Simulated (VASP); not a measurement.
# Ca2Ge (Fm-3m): band edges, masses and strain, part 2 of 3

The runs below take Ca2Ge at its given cell and follow the band edges through several levels. The start is a computed cell from the Materials Project.

VASP 6.6.1, plane waves and PAW; the level of theory is named at each step.

So far, gap on the k-mesh (eV): step 2 (relaxation of the atoms) 0.545; step 7 (dielectric tensor, Born charges and zone-centre modes) 0.545.

**8. Bands on the mesh of the strain series**

The unstrained gap is taken on the mesh of the strained cells, so that mesh errors cancel.

The input, INCAR:

```
SYSTEM = Ca2Ge
PREC = Accurate
ENCUT = 410
EDIFF = 1E-06
NELM = 100
ISMEAR = 0
SIGMA = 0.02
LREAL = .FALSE.
ALGO = Normal
GGA = CA
NBANDS = 30
LORBIT = 11
LWAVE = .FALSE.
LCHARG = .FALSE.
KPAR = 4
ISIF = 2
```

The input, POSCAR:

```
Ca2Ge
1.0
    0.0000000000      3.5937050000      3.5937050000
    3.5937050000      0.0000000000      3.5937050000
    3.5937050000      3.5937050000      0.0000000000
Ca Ge
2 1
Direct
    0.7500000000      0.7500000000      0.7500000000
    0.2500000000      0.2500000000      0.2500000000
    0.0000000000      0.0000000000      0.0000000000
```

The input, KPOINTS:

```
Automatic mesh
0
Gamma
8 8 8
0 0 0
```

The input, KPOINTS_OPT:

```
Line mode
16
Line-mode
Reciprocal
  0.00000000   0.00000000   0.00000000 GAMMA
  0.50000000   0.00000000   0.50000000 X

  0.50000000   0.00000000   0.50000000 X
  0.50000000   0.25000000   0.75000000 W

  0.50000000   0.25000000   0.75000000 W
  0.37500000   0.37500000   0.75000000 K

  0.37500000   0.37500000   0.75000000 K
  0.00000000   0.00000000   0.00000000 GAMMA

  0.00000000   0.00000000   0.00000000 GAMMA
  0.50000000   0.50000000   0.50000000 L

  0.50000000   0.50000000   0.50000000 L
  0.62500000   0.25000000   0.62500000 U

  0.62500000   0.25000000   0.62500000 U
  0.50000000   0.25000000   0.75000000 W

  0.50000000   0.25000000   0.75000000 W
  0.50000000   0.50000000   0.50000000 L

  0.50000000   0.50000000   0.50000000 L
  0.37500000   0.37500000   0.75000000 K

  0.62500000   0.25000000   0.62500000 U
  0.50000000   0.00000000   0.50000000 X
```

Potentials, in the order of the species: Ca_sv and Ge_d (LDA family, release 64).

The run is started by

```bash
> mpirun -np 4 vasp_std
```

Wall time 2 min (4 MPI ranks of AMD EPYC 7R43, shared host); peak memory 0.8 GiB.

This step gave:

```
SCF cycles                        : 13
bands                             : 30
irreducible k-points              : 29
free energy (TOTEN)               : -11.53 eV
Fermi energy                      : 2.093 eV
pressure                          : -2.624 GPa
least gap on mesh and path        : 0.5448 eV
least direct gap on mesh and path : 0.5448 eV
valence top at k                  : 0.5, 0, 0.5
least direct gap at k             : 0.5, 0, 0.5
```

The electronic bands at the labelled points (eV, zero at the valence-band top; v1 is the highest filled band, c1 the lowest empty one):

| point | v4 | v3 | v2 | v1 | c1 | c2 | c3 | c4 |
| --- | --- | --- | --- | --- | --- | --- | --- | --- |
| Γ | -7.30 | -0.40 | -0.40 | -0.40 | 1.18 | 1.81 | 1.81 | 4.95 |
| 0.47 of the way | -7.00 | -1.48 | -0.22 | -0.22 | 1.55 | 2.07 | 3.00 | 3.27 |
| X | -6.58 | -1.99 | 0.00 | 0.00 | 0.54 | 1.64 | 2.45 | 3.81 |
| 0.53 of the way | -6.58 | -1.76 | -0.53 | -0.21 | 0.89 | 2.10 | 2.53 | 3.58 |
| W | -6.58 | -1.24 | -1.24 | -0.31 | 1.12 | 2.52 | 2.52 | 3.37 |
| 0.53 of the way | -6.59 | -1.52 | -0.97 | -0.17 | 1.05 | 2.37 | 2.61 | 3.30 |
| K | -6.60 | -1.60 | -0.93 | -0.01 | 0.97 | 2.31 | 2.64 | 3.26 |
| 0.53 of the way | -6.97 | -1.46 | -0.39 | -0.20 | 1.92 | 2.05 | 3.17 | 3.61 |
| Γ | -7.30 | -0.40 | -0.40 | -0.40 | 1.18 | 1.81 | 1.81 | 4.95 |
| 0.47 of the way | -7.07 | -1.34 | -0.26 | -0.26 | 1.97 | 1.97 | 2.62 | 3.80 |
| L | -6.75 | -1.95 | -0.08 | -0.08 | 2.40 | 2.40 | 2.52 | 2.91 |
| 0.53 of the way | -6.68 | -1.71 | -0.70 | -0.04 | 1.53 | 2.58 | 2.73 | 3.17 |
| U | -6.60 | -1.60 | -0.93 | -0.01 | 0.97 | 2.31 | 2.64 | 3.26 |
| 0.47 of the way | -6.59 | -1.52 | -0.97 | -0.17 | 1.05 | 2.37 | 2.61 | 3.30 |
| W | -6.58 | -1.24 | -1.24 | -0.31 | 1.12 | 2.52 | 2.52 | 3.37 |
| 0.53 of the way | -6.68 | -1.70 | -0.70 | -0.08 | 1.55 | 2.52 | 2.89 | 2.99 |
| L | -6.75 | -1.95 | -0.08 | -0.08 | 2.40 | 2.40 | 2.52 | 2.91 |
| 0.53 of the way | -6.68 | -1.71 | -0.70 | -0.04 | 1.53 | 2.58 | 2.73 | 3.17 |
| K | -6.60 | -1.60 | -0.93 | -0.01 | 0.97 | 2.31 | 2.64 | 3.26 |
| jump to U | -6.60 | -1.60 | -0.93 | -0.01 | 0.97 | 2.31 | 2.64 | 3.26 |
| 0.53 of the way | -6.58 | -1.90 | -0.32 | 0.00 | 0.68 | 1.86 | 2.49 | 3.67 |
| X | -6.58 | -1.99 | 0.00 | 0.00 | 0.54 | 1.64 | 2.45 | 3.81 |

Of the projections kept (Ca, Ge), the largest for each band there; the rest of the weight can lie on other orbitals:

| point | v4 | v3 | v2 | v1 | c1 | c2 | c3 | c4 |
| --- | --- | --- | --- | --- | --- | --- | --- | --- |
| Γ | Ge 0.94 | Ge 0.55 | Ge 0.55 | Ge 0.55 | Ge 0.73 | Ca 0.97 | Ca 0.97 | Ca 0.95 |
| X | Ge 0.95 | Ge 0.57 | Ge 0.76 | Ge 0.76 | Ca 0.94 | Ca 0.95 | Ca 1.00 | Ca 1.00 |
| W | Ge 0.95 | Ge 0.61 | Ge 0.61 | Ge 0.74 | Ca 0.75 | Ca 0.94 | Ca 0.94 | Ca 0.97 |
| K | Ge 0.95 | Ge 0.59 | Ge 0.66 | Ge 0.72 | Ca 0.87 | Ca 0.86 | Ca 0.99 | Ca 0.97 |
| Γ | Ge 0.94 | Ge 0.55 | Ge 0.55 | Ge 0.55 | Ge 0.73 | Ca 0.97 | Ca 0.97 | Ca 0.95 |
| L | Ge 0.94 | Ge 0.62 | Ge 0.63 | Ge 0.63 | Ca 0.96 | Ca 0.96 | Ca 0.74 | Ca 0.85 |

On this path the gap is direct, 0.54 eV, with the valence top at X and the conduction bottom at X.

**9. Strained cell, atoms relaxed, strain hydrostatic -0.5 %**

Strain can move atoms inside the cell where symmetry leaves them free, so a relaxation comes before the gap is read.

INCAR: that of step 8 with these lines changed.

```diff
@@ -10,3 +10,3 @@
 GGA = CA
-NBANDS = 30
+NBANDS = 23
 LORBIT = 11
@@ -15,2 +15,5 @@
 KPAR = 4
+IBRION = 2
+NSW = 30
 ISIF = 2
+EDIFFG = -0.003
```

The input, POSCAR:

```
Ca2Ge
1.0
    0.0000000000      3.5757364750      3.5757364750
    3.5757364750      0.0000000000      3.5757364750
    3.5757364750      3.5757364750      0.0000000000
Ca Ge
2 1
Direct
    0.7500000000      0.7500000000      0.7500000000
    0.2500000000      0.2500000000      0.2500000000
    0.0000000000      0.0000000000      0.0000000000
```

KPOINTS is that of step 8.

The run is started by

```bash
> mpirun -np 4 vasp_std
```

Wall time 28 s (4 MPI ranks); peak memory 0.64 GiB.

The forces vanish from the start, and no atom moves.

This step gave:

| Quantity | Value |
| --- | --- |
| bands | 23 |
| free energy (TOTEN) | -11.55 eV |
| Fermi energy | 2.263 eV |
| pressure | -2.154 GPa |
| valence top at k | 0.5, 0.5, 0 |
| least direct gap at k | 0.5, 0.5, 0 |
| gap on the k-mesh | 0.5258 eV |
| least direct gap on the k-mesh | 0.5258 eV |

**10. Bands of the strained cell, strain hydrostatic -0.5 %**

The gap is read at the strained, relaxed geometry.

INCAR: that of step 9 with these lines changed.

```diff
@@ -10,3 +10,3 @@
 GGA = CA
-NBANDS = 23
+NBANDS = 30
 LORBIT = 11
@@ -15,5 +15,2 @@
 KPAR = 4
-IBRION = 2
-NSW = 30
 ISIF = 2
-EDIFFG = -0.003
```

POSCAR is that of step 9.

KPOINTS is that of step 9.

KPOINTS_OPT is that of step 8.

The run is started by

```bash
> mpirun -np 4 vasp_std
```

It took 2 min on 4 MPI ranks; peak memory 0.81 GiB; 8 min of CPU time.

Numbers from this step:

| Property | Result |
| --- | --- |
| bands | 30 |
| Fermi energy | 2.229 eV |
| pressure | -2.147 GPa |
| least gap on mesh and path | 0.5258 eV |
| least direct gap on mesh and path | 0.5258 eV |
| valence top at k | 0.5, 0, 0.5 |
| least direct gap at k | 0.5, 0, 0.5 |

Electronic bands along the path, in eV, zero at the valence-band top; v1 is the highest filled band, c1 the lowest empty one:

```
          point     v4     v3     v2     v1    c1    c2    c3    c4
              Γ  -7.34  -0.43  -0.43  -0.43  1.23  1.80  1.80  5.00
0.47 of the way  -7.02  -1.50  -0.23  -0.23  1.55  2.06  3.03  3.33
              X  -6.60  -2.01   0.00   0.00  0.53  1.66  2.45  3.84
0.47 of the way  -6.60  -1.84  -0.44  -0.18  0.81  2.03  2.52  3.65
              W  -6.60  -1.25  -1.25  -0.31  1.10  2.53  2.53  3.39
0.53 of the way  -6.61  -1.54  -0.98  -0.17  1.04  2.39  2.62  3.32
              K  -6.61  -1.62  -0.93  -0.01  0.95  2.33  2.65  3.28
0.53 of the way  -7.00  -1.48  -0.41  -0.22  1.91  2.05  3.21  3.65
              Γ  -7.34  -0.43  -0.43  -0.43  1.23  1.80  1.80  5.00
0.53 of the way  -7.04  -1.50  -0.24  -0.24  2.02  2.02  2.81  3.72
              L  -6.77  -1.97  -0.09  -0.09  2.40  2.40  2.57  2.92
0.53 of the way  -6.70  -1.73  -0.71  -0.05  1.53  2.59  2.75  3.19
              U  -6.61  -1.62  -0.93  -0.01  0.95  2.33  2.65  3.28
0.47 of the way  -6.61  -1.54  -0.98  -0.17  1.04  2.39  2.62  3.32
              W  -6.60  -1.25  -1.25  -0.31  1.10  2.53  2.53  3.39
0.47 of the way  -6.68  -1.65  -0.82  -0.10  1.43  2.55  2.83  3.04
              L  -6.77  -1.97  -0.09  -0.09  2.40  2.40  2.57  2.92
0.47 of the way  -6.71  -1.78  -0.60  -0.06  1.65  2.55  2.80  3.23
              K  -6.61  -1.62  -0.93  -0.01  0.95  2.33  2.65  3.28
      jump to U  -6.61  -1.62  -0.93  -0.01  0.95  2.33  2.65  3.28
0.53 of the way  -6.60  -1.93  -0.33   0.00  0.67  1.87  2.49  3.70
              X  -6.60  -2.01   0.00   0.00  0.53  1.66  2.45  3.84
```

Of the projections kept (Ca, Ge), the largest for each band there; the rest of the weight can lie on other orbitals:

| point | v4 | v3 | v2 | v1 | c1 | c2 | c3 | c4 |
| --- | --- | --- | --- | --- | --- | --- | --- | --- |
| Γ | Ge 0.94 | Ge 0.55 | Ge 0.55 | Ge 0.55 | Ge 0.74 | Ca 0.97 | Ca 0.97 | Ca 0.95 |
| X | Ge 0.94 | Ge 0.57 | Ge 0.76 | Ge 0.76 | Ca 0.94 | Ca 0.95 | Ca 1.00 | Ca 1.00 |
| W | Ge 0.94 | Ge 0.61 | Ge 0.61 | Ge 0.74 | Ca 0.74 | Ca 0.94 | Ca 0.94 | Ca 0.97 |
| K | Ge 0.94 | Ge 0.59 | Ge 0.66 | Ge 0.71 | Ca 0.87 | Ca 0.86 | Ca 0.99 | Ca 0.97 |
| Γ | Ge 0.94 | Ge 0.55 | Ge 0.55 | Ge 0.55 | Ge 0.74 | Ca 0.97 | Ca 0.97 | Ca 0.95 |
| L | Ge 0.94 | Ge 0.61 | Ge 0.63 | Ge 0.63 | Ca 0.96 | Ca 0.96 | Ca 0.74 | Ca 0.84 |

On this path the gap is direct, 0.53 eV, with the valence top at X and the conduction bottom at X.

**11. Strained cell, atoms relaxed, strain hydrostatic 0.5 %**

INCAR: that of step 10 with these lines changed.

```diff
@@ -10,3 +10,3 @@
 GGA = CA
-NBANDS = 30
+NBANDS = 23
 LORBIT = 11
@@ -15,2 +15,5 @@
 KPAR = 4
+IBRION = 2
+NSW = 30
 ISIF = 2
+EDIFFG = -0.003
```

The input, POSCAR:

```
Ca2Ge
1.0
    0.0000000000      3.6116735250      3.6116735250
    3.6116735250      0.0000000000      3.6116735250
    3.6116735250      3.6116735250      0.0000000000
Ca Ge
2 1
Direct
    0.7500000000      0.7500000000      0.7500000000
    0.2500000000      0.2500000000      0.2500000000
    0.0000000000      0.0000000000      0.0000000000
```

KPOINTS is that of step 10.

The run is started by

```bash
> mpirun -np 4 vasp_std
```

Run time: 26 s. Hardware: 4 MPI ranks; peak memory 0.67 GiB; 1.7 min of CPU time.

The forces vanish from the start, and no atom moves.

**12. Bands of the strained cell, strain hydrostatic 0.5 %**

INCAR: that of step 11 with these lines changed.

```diff
@@ -10,3 +10,3 @@
 GGA = CA
-NBANDS = 23
+NBANDS = 30
 LORBIT = 11
@@ -15,5 +15,2 @@
 KPAR = 4
-IBRION = 2
-NSW = 30
 ISIF = 2
-EDIFFG = -0.003
```

POSCAR is that of step 11.

KPOINTS is that of step 11.

KPOINTS_OPT is that of step 10.

The run is started by

```bash
> mpirun -np 4 vasp_std
```

The job ended after 1.9 min (4 MPI ranks; peak memory 0.83 GiB; 7.7 min of CPU time).

Electronic bands along the path, in eV, zero at the valence-band top; v1 is the highest filled band, c1 the lowest empty one:

| point | v4 | v3 | v2 | v1 | c1 | c2 | c3 | c4 |
| --- | --- | --- | --- | --- | --- | --- | --- | --- |
| Γ | -7.27 | -0.38 | -0.38 | -0.38 | 1.13 | 1.82 | 1.82 | 4.90 |
| 0.47 of the way | -6.97 | -1.46 | -0.20 | -0.20 | 1.56 | 2.07 | 2.96 | 3.21 |
| X | -6.57 | -1.97 | 0.00 | 0.00 | 0.56 | 1.63 | 2.44 | 3.79 |
| 0.53 of the way | -6.57 | -1.75 | -0.53 | -0.20 | 0.90 | 2.08 | 2.53 | 3.55 |
| W | -6.56 | -1.23 | -1.23 | -0.31 | 1.14 | 2.51 | 2.51 | 3.35 |
| 0.47 of the way | -6.57 | -1.48 | -0.98 | -0.19 | 1.08 | 2.38 | 2.59 | 3.29 |
| K | -6.58 | -1.59 | -0.92 | 0.00 | 0.98 | 2.30 | 2.63 | 3.25 |
| 0.53 of the way | -6.95 | -1.44 | -0.38 | -0.18 | 1.92 | 2.05 | 3.12 | 3.57 |
| Γ | -7.27 | -0.38 | -0.38 | -0.38 | 1.13 | 1.82 | 1.82 | 4.90 |
| 0.47 of the way | -7.04 | -1.32 | -0.24 | -0.24 | 1.98 | 1.98 | 2.57 | 3.76 |
| L | -6.73 | -1.93 | -0.06 | -0.06 | 2.39 | 2.39 | 2.47 | 2.90 |
| 0.47 of the way | -6.67 | -1.75 | -0.58 | -0.04 | 1.66 | 2.54 | 2.76 | 3.20 |
| U | -6.58 | -1.59 | -0.92 | 0.00 | 0.98 | 2.30 | 2.63 | 3.25 |
| 0.53 of the way | -6.57 | -1.48 | -0.98 | -0.19 | 1.08 | 2.38 | 2.59 | 3.29 |
| W | -6.56 | -1.23 | -1.23 | -0.31 | 1.14 | 2.51 | 2.51 | 3.35 |
| 0.47 of the way | -6.64 | -1.62 | -0.80 | -0.08 | 1.45 | 2.52 | 2.80 | 3.01 |
| L | -6.73 | -1.93 | -0.06 | -0.06 | 2.39 | 2.39 | 2.47 | 2.90 |
| 0.47 of the way | -6.67 | -1.75 | -0.58 | -0.04 | 1.66 | 2.54 | 2.76 | 3.20 |
| K | -6.58 | -1.59 | -0.92 | 0.00 | 0.98 | 2.30 | 2.63 | 3.25 |
| jump to U | -6.58 | -1.59 | -0.92 | 0.00 | 0.98 | 2.30 | 2.63 | 3.25 |
| 0.53 of the way | -6.57 | -1.88 | -0.32 | 0.00 | 0.70 | 1.85 | 2.48 | 3.65 |
| X | -6.57 | -1.97 | 0.00 | 0.00 | 0.56 | 1.63 | 2.44 | 3.79 |

Of the projections kept (Ca, Ge), the largest for each band there; the rest of the weight can lie on other orbitals:

| point | v4 | v3 | v2 | v1 | c1 | c2 | c3 | c4 |
| --- | --- | --- | --- | --- | --- | --- | --- | --- |
| Γ | Ge 0.94 | Ge 0.55 | Ge 0.55 | Ge 0.55 | Ge 0.73 | Ca 0.97 | Ca 0.97 | Ca 0.95 |
| X | Ge 0.95 | Ge 0.57 | Ge 0.77 | Ge 0.77 | Ca 0.94 | Ca 0.95 | Ca 1.00 | Ca 0.99 |
| W | Ge 0.95 | Ge 0.61 | Ge 0.61 | Ge 0.75 | Ca 0.75 | Ca 0.94 | Ca 0.94 | Ca 0.97 |
| K | Ge 0.95 | Ge 0.59 | Ge 0.66 | Ge 0.72 | Ca 0.88 | Ca 0.86 | Ca 0.99 | Ca 0.98 |
| Γ | Ge 0.94 | Ge 0.55 | Ge 0.55 | Ge 0.55 | Ge 0.73 | Ca 0.97 | Ca 0.97 | Ca 0.95 |
| L | Ge 0.95 | Ge 0.62 | Ge 0.63 | Ge 0.63 | Ca 0.96 | Ca 0.96 | Ca 0.73 | Ca 0.85 |

On this path the gap is direct, 0.56 eV, with the valence top at X and the conduction bottom at X.

**13. Strained cell, atoms relaxed, strain along x -0.5 %**

INCAR: that of step 12 with these lines changed.

```diff
@@ -10,3 +10,3 @@
 GGA = CA
-NBANDS = 30
+NBANDS = 23
 LORBIT = 11
@@ -15,2 +15,5 @@
 KPAR = 4
+IBRION = 2
+NSW = 30
 ISIF = 2
+EDIFFG = -0.003
```

The input, POSCAR:

```
Ca2Ge
1.0
    0.0000000000      3.5937050000      3.5937050000
    3.5757364750      0.0000000000      3.5937050000
    3.5757364750      3.5937050000      0.0000000000
Ca Ge
2 1
Direct
    0.7500000000      0.7500000000      0.7500000000
    0.2500000000      0.2500000000      0.2500000000
    0.0000000000      0.0000000000      0.0000000000
```

KPOINTS is that of step 12.

The run is started by

```bash
> mpirun -np 4 vasp_std
```

Elapsed: 57 s, on 4 MPI ranks; peak memory 0.78 GiB; 3.8 min of CPU time.

The run keeps the 16 symmetry operations of its start, so it cannot find a distortion of lower symmetry.

The forces vanish from the start, and no atom moves.

**14. Bands of the strained cell, strain along x -0.5 %**

INCAR: that of step 13 with these lines changed.

```diff
@@ -10,3 +10,3 @@
 GGA = CA
-NBANDS = 23
+NBANDS = 30
 LORBIT = 11
@@ -15,5 +15,2 @@
 KPAR = 4
-IBRION = 2
-NSW = 30
 ISIF = 2
-EDIFFG = -0.003
```

POSCAR is that of step 13.

KPOINTS is that of step 13.

The input, KPOINTS_OPT:

```
Line mode
16
Line-mode
Reciprocal
  0.00000000   0.00000000   0.00000000 GAMMA
  0.50000000   0.00000000   0.50000000 X

  0.50000000   0.00000000   0.50000000 X
  0.75251888   0.25251888   0.50000000 Y

  0.75251888   0.25251888   0.50000000 Y
  0.75251888   0.37625944   0.37625944 S

  0.75251888   0.37625944   0.37625944 S
  0.00000000   0.00000000   0.00000000 GAMMA

  0.00000000   0.00000000   0.00000000 GAMMA
  0.00000000  -0.50000000  -0.50000000 Z

  0.00000000  -0.50000000  -0.50000000 Z
  0.24748112  -0.37625944  -0.37625944 S1

  0.24748112  -0.37625944  -0.37625944 S1
  0.50000000   0.00000000   0.00000000 N

  0.50000000   0.00000000   0.00000000 N
  0.50000000  -0.25000000   0.25000000 P

  0.50000000  -0.25000000   0.25000000 P
  0.24748112  -0.50000000  -0.25251888 Y1

  0.24748112  -0.50000000  -0.25251888 Y1
  0.00000000  -0.50000000  -0.50000000 Z

  0.50000000   0.00000000   0.50000000 X
  0.50000000  -0.25000000   0.25000000 P
```

The run is started by

```bash
> mpirun -np 4 vasp_std
```

Elapsed: 2.8 min, on 4 MPI ranks; peak memory 1.1 GiB; 11 min of CPU time.

The run ends at a pressure of -2.47 GPa.

**15. Strained cell, atoms relaxed, strain along x 0.5 %**

INCAR: that of step 14 with these lines changed.

```diff
@@ -10,3 +10,3 @@
 GGA = CA
-NBANDS = 30
+NBANDS = 23
 LORBIT = 11
@@ -15,2 +15,5 @@
 KPAR = 4
+IBRION = 2
+NSW = 30
 ISIF = 2
+EDIFFG = -0.003
```

The input, POSCAR:

```
Ca2Ge
1.0
    0.0000000000      3.5937050000      3.5937050000
    3.6116735250      0.0000000000      3.5937050000
    3.6116735250      3.5937050000      0.0000000000
Ca Ge
2 1
Direct
    0.7500000000      0.7500000000      0.7500000000
    0.2500000000      0.2500000000      0.2500000000
    0.0000000000      0.0000000000      0.0000000000
```

KPOINTS is that of step 14.

The run is started by

```bash
> mpirun -np 4 vasp_std
```

The job ended after 67 s (4 MPI ranks; peak memory 0.8 GiB).

The forces vanish from the start, and no atom moves.

**16. Bands of the strained cell, strain along x 0.5 %**

INCAR: that of step 15 with these lines changed.

```diff
@@ -10,3 +10,3 @@
 GGA = CA
-NBANDS = 23
+NBANDS = 30
 LORBIT = 11
@@ -15,5 +15,2 @@
 KPAR = 4
-IBRION = 2
-NSW = 30
 ISIF = 2
-EDIFFG = -0.003
```

POSCAR is that of step 15.

KPOINTS is that of step 15.

The input, KPOINTS_OPT:

```
Line mode
16
Line-mode
Reciprocal
  0.00000000   0.00000000   0.00000000 GAMMA
 -0.50000000  -0.50000000   0.00000000 X

 -0.50000000  -0.50000000   0.00000000 X
 -0.74751863  -0.50000000  -0.24751863 Y

 -0.74751863  -0.50000000  -0.24751863 Y
 -0.74751863  -0.37375931  -0.37375931 S

 -0.74751863  -0.37375931  -0.37375931 S
  0.00000000   0.00000000   0.00000000 GAMMA

  0.00000000   0.00000000   0.00000000 GAMMA
  0.00000000   0.50000000   0.50000000 Z

  0.00000000   0.50000000   0.50000000 Z
 -0.25248137   0.37375931   0.37375931 S1

 -0.25248137   0.37375931   0.37375931 S1
 -0.50000000   0.00000000   0.00000000 N

 -0.50000000   0.00000000   0.00000000 N
 -0.50000000  -0.25000000   0.25000000 P

 -0.50000000  -0.25000000   0.25000000 P
 -0.25248137   0.24751863   0.50000000 Y1

 -0.25248137   0.24751863   0.50000000 Y1
  0.00000000   0.50000000   0.50000000 Z

 -0.50000000  -0.50000000   0.00000000 X
 -0.50000000  -0.25000000   0.25000000 P
```

The run is started by

```bash
> mpirun -np 4 vasp_std
```

Elapsed: 3.1 min, on 4 MPI ranks; peak memory 1.1 GiB.

The run ends at a pressure of -2.77 GPa.

**17. Deformation of the gap**

This step: gap under strain, LDA; plane waves and PAW (VASP 6.6.1).

The slopes are differences of the gaps above.

This step runs nothing: it gathers the runs above.

[end of part 2 of 3]

[Lines on the potential files, build, host, timing and source positions are cut from VASP's logs without a mark.]

[Logs are printed without paths, hosts, clocks, repeated set-up lines and the standing remarks that a program may print on its own settings, such as how far it seeks lower states.]

[Hosts, paths, dates, database ids (printed as entryN), source tags and the programs' standing remarks are cut or masked in the printed files.]

[In band tables of VASP the shares of atoms and orbitals are scaled to a sum of 1 inside the atoms' spheres.]

[Gaps and slopes under strain along one axis are those of the sampled path and mesh points; where strain splits equal valleys, another of them can be the edge.]
